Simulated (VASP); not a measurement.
# CaZn (I4/mmm) in VASP: a series of runs

Runs on CaZn. Level: PBEsol. Tasks: single point.

All numbers are computed with VASP 6.6.1; they aren't measurements. Logs are shortened: lines on timing, memory, paths and dates and some standing lists are left out, and cuts for length are marked.

## Step 1: The cell of the first run

It takes space group I4/mmm (No. 139, tetragonal). Conventional cell: a = 4.232 Å, b = 4.232 Å, c = 6.583 Å, α = 90.00°, β = 90.00°, γ = 90.00°. Ca (site symmetry 4/mmm) has 6 Zn at 2.99 to 3.29 Å within 3.9 Å. Within 3.9 Å of Zn (site symmetry 4/mmm) lie 6 Ca at 2.99 to 3.29 Å.

## Step 2: Single point, PBEsol

INCAR reads:

```
PREC = Accurate
ENCUT = 520
EDIFF = 1E-6
ISMEAR = 0
SIGMA = 0.15
LREAL = F
LASPH = T
NELM = 100
ALGO = Fast
ISIF = 2
LWAVE = F
LCHARG = T
GGA = PS
LELF = T
LVHAR = T
NBANDS = 18
```

KPOINTS reads:

```
Automatic mesh
0
Gamma
  14 14 14
```

POSCAR reads:

```
CaZn
1.0
    0.0000000000      2.9921287388      3.2913416127
    2.9921287388      0.0000000000      3.2913416127
    2.9921287388      2.9921287388      0.0000000000
Ca Zn
1 1
Direct
    0.0000000000      0.0000000000      0.0000000000
    0.5000000000      0.5000000000      0.5000000000
```

Potentials or basis: VASP PAW PBE potentials, release 64 (Ca_sv, Zn).

Launch:

```
$ cat potpaw_PBE.64/Ca_sv/POTCAR potpaw_PBE.64/Zn/POTCAR > POTCAR
$ mpirun -np 1 vasp_std > vasp.out
```

OUTCAR:

```text
PREC = Accurate
   ENCUT = 520
   EDIFF = 1E-6
   ISMEAR = 0
   LREAL = F
   LASPH = T
   NELM = 100
   ISIF = 2
   GGA = PS

 ion  position               nearest neighbor table
   1  0.000  0.000  0.000-   2 2.99   2 2.99   2 2.99   2 2.99
   2  0.500  0.500  0.500-   1 2.99   1 2.99   1 2.99   1 2.99

  LATTYP: Found a body centered tetragonal cell.
 ALAT       =     4.2315090428
 C/A-ratio  =     1.5556349186

  Lattice vectors:

 A1 = (  -2.9921287388,   0.0000000000,   3.2913416127)
 A2 = (   2.9921287388,   0.0000000000,   3.2913416127)
 A3 = (   0.0000000000,   2.9921287388,  -3.2913416127)

Analysis of symmetry for initial positions (statically):
=====================================================================
 Subroutine PRICEL returns:
 Original cell was already a primitive cell.

 Routine SETGRP: Setting up the symmetry group for a
 body centered tetragonal supercell.

 Subroutine GETGRP returns: Found 16 space group operations
 (whereof 16 operations were pure point group operations)
 out of a pool of 16 trial point group operations.

The static configuration has the point symmetry D_4h.

Analysis of symmetry for dynamics (positions and initial velocities):
=====================================================================
 Subroutine PRICEL returns:
 Original cell was already a primitive cell.

 Routine SETGRP: Setting up the symmetry group for a
 body centered tetragonal supercell.

 Subroutine GETGRP returns: Found 16 space group operations
 (whereof 16 operations were pure point group operations)
 out of a pool of 16 trial point group operations.

The dynamic configuration has the point symmetry D_4h.

 Subroutine INISYM returns: Found 16 space group operations
 (whereof 16 operations are pure point group operations),
 and found     1 'primitive' translations

----------------------------------------------------------------------------------------

                                     Primitive cell

  volume of cell :      58.9337

  direct lattice vectors                    reciprocal lattice vectors
     0.000000000  2.992128739  3.291341613    -0.167105109  0.167105109  0.151913736
     2.992128739  0.000000000  3.291341613     0.167105109 -0.167105109  0.151913736
     2.992128739  2.992128739  0.000000000     0.167105109  0.167105109 -0.151913736

  length of vectors
[... 74 lines left out ...]
   ISTART =      0    job   : 0-new  1-cont  2-samecut
   ICHARG =      2    charge: 1-file 2-atom 10-const
   ISPIN  =      1    spin polarized calculation?
   LNONCOLLINEAR =      F non collinear calculations
   LSORBIT =      F    spin-orbit coupling
   LASPH  =      T    aspherical Exc in radial PAW
   ENCUT  =  520.0 eV  38.22 Ry    6.18 a.u.   8.27  8.27  7.87*2*pi/ulx,y,z
   NELM   =    100;   NELMIN=  2; NELMDL= -5     # of ELM steps
   EDIFF  = 0.1E-05   stopping-criterion for ELM
   LREAL  =      F    real-space projection
   EDIFFG = 0.1E-04   stopping-criterion for IOM
   NSW    =      0    number of steps for IOM
   IBRION =     -1    ionic relax: 0-MD 1-quasi-New 2-CG
   NFREE  =      0    steps in history (QN), initial steepest desc. (CG)
   ISIF   =      2    stress and relaxation
   ISYM   =      2    0-nonsym 1-usesym 2-fastsym
   POTIM  = 0.5000    time-step for ionic-motion
   TEBEG  =    0.0;   TEEND  =   0.0 temperature during run
   PSTRESS=    0.0 pullay stress
   NELECT =      22.0000    total number of electrons
   NUPDOWN=      -1.0000    fix difference up-down
   EMIN   =  10.00;   EMAX   =-10.00  energy-range for DOS
   EFERMI =   0.00;   METHOD = LEGACY
   ISMEAR =     0;   SIGMA  =   0.15  broadening in eV -4-tet -1-fermi 0-gaus
   EFERMI_NEDOS =   21; number of points for ismear=-14 and -15
   IALGO  =     68    algorithm
   IMIX   =      4    mixing-type and parameters
     AMIX     =   0.40;   BMIX     =  1.00
     AMIX_MAG =   1.60;   BMIX_MAG =  1.00
  volume/ion in A,a.u.               =      29.47       198.85
  Fermi-wavevector in a.u.,A,eV,Ry     =   1.178767  2.227546 18.905174  1.389491
  Thomas-Fermi vector in A             =   2.315090
   LORBIT       =      0    0 simple, 1 ext, 2 COOP (PROOUT), +10 PAW based schemes
   GGA     = PS    functional components
   LHFCALC =     F    Hartree Fock is set to
   AEXX    =    0.0000 exact exchange contribution
   IVDW    =     0    specifies the selected vdW correction
   LEPSILON=     F    determine dielectric tensor
   LRPA    =     F    only Hartree local field effects (RPA)
 non-spin polarized calculation
 RMM-DIIS sequential band-by-band and
 Gauss-broadening in eV      SIGMA  =   0.15
  energy-cutoff  :      520.00
  volume of cell :       58.93
 maximum number of plane-waves:      1606
 NGX is ok and might be reduce to    36
   NGX = 17   NGY = 17   NGZ = 15

 number of electron      22.0000006 magnetization

 Free energy of the ion-electron system (eV)
  ---------------------------------------------------
  ext. energy  EPLUGINS =         0.00000000
  ---------------------------------------------------
  free energy    TOTEN  =        -3.62685119 eV

  energy without entropy =       -3.61102981  energy(sigma->0) =       -3.61894050

 E-fermi :   1.6237     XC(G=0):  -8.7926

 val. band max:        1.6198112544   @ k =  -0.4286   0.0000   0.2857
 cond. band min:       1.6275512127   @ k =   0.3571   0.0714   0.2857
 fundamental gap:      0.0077399583
 Fermi energy:         1.6236815234

 k-point     1 :       0.0000    0.0000    0.0000
  band No.  band energies     occupation
      1     -39.6967      2.00000
      2     -20.7659      2.00000
      3     -20.7659      2.00000
      4     -20.7546      2.00000
      5      -5.6436      2.00000
      6      -5.6146      2.00000
[... 481 lines left out ...]
      5      -5.6295      2.00000
      6      -5.6155      2.00000
[... 10 lines left out ...]
     17       6.9386      0.00000
     18       7.7589      0.00000

 [... further k-points ...]
[... 5 lines left out ...]
  --------------------------------------------------------------------------------------
  -------------------------------------------------------------------------------------
  Total        0.3279316      0.3279316     -1.8626747      0.0000000      0.0000000      0.0000000
  in kB        8.9151849      8.9151849    -50.6388805      0.0000000      0.0000000      0.0000000
  external PRESSURE =     -10.9361702 kB  Pullay stress =       0.0000000 kB

 VOLUME and BASIS-vectors are now :
 -----------------------------------------------------------------------------
  energy-cutoff  :      520.00
  volume of cell :       58.93
      direct lattice vectors                 reciprocal lattice vectors
     0.000000000  2.992128739  3.291341613    -0.167105109  0.167105109  0.151913736
     2.992128739  0.000000000  3.291341613     0.167105109 -0.167105109  0.151913736
     2.992128739  2.992128739  0.000000000     0.167105109  0.167105109 -0.151913736

 POSITION                                       TOTAL-FORCE (eV/Angst)
 -----------------------------------------------------------------------------------
      0.00000      0.00000      0.00000         0.000000      0.000000      0.000000
      2.99213      2.99213      3.29134        -0.000000      0.000000      0.000000
 -----------------------------------------------------------------------------------
    total drift:                                0.000000      0.000000      0.000000

  FREE ENERGIE OF THE ION-ELECTRON SYSTEM (eV)
  ---------------------------------------------------
  free  energy   TOTEN  =        -3.6268511897 eV

  energy  without entropy=       -3.6110298117  energy(sigma->0) =       -3.61894050
```

stdout:

```text
POSCAR found type information on POSCAR CaZn
 POSCAR found :  2 types and       2 ions
 scaLAPACK will be used
 -----------------------------------------------------------------------------
|                                                                             |
|                                                                             |
|     You enforced a specific xc type in the INCAR file but a different       |
|     I HOPE YOU KNOW WHAT YOU ARE DOING!                                     |
|                                                                             |
 -----------------------------------------------------------------------------

 LDA part: xc-table for (Slater+PW92), standard interpolation
 POSCAR, INCAR and KPOINTS ok, starting setup
 FFT: planning ... GRIDC
 FFT: planning ... GRID_SOFT
 FFT: planning ... GRID
 WAVECAR not read
 entering main loop
WARNING in EDDRMM: call to ZHEGV failed, returncode =   6  3     15
WARNING in EDDRMM: call to ZHEGV failed, returncode =   8  4     14
WARNING in EDDRMM: call to ZHEGV failed, returncode =   8  4     15
WARNING in EDDRMM: call to ZHEGV failed, returncode =   8  4     14
WARNING in EDDRMM: call to ZHEGV failed, returncode =   6  3      9
```

It took 3.1 min on 1 thread of Intel Xeon Platinum 8559C (Emerald Rapids), shared host; peak memory 0.4 GiB.

Results:

| Property | Result |
| --- | --- |
| Free energy | -3.6269 eV |
| Pressure | -1.1 GPa |
| Band gap on the k mesh | zero (bands 11 and 12 overlap by 2.94 eV) |

Caveat: the stress differs along the axes, from -5 to 1 GPa; the PAW data sets were made with another functional, which shifts forces and pressure a little.

[end of part 1 of 2]
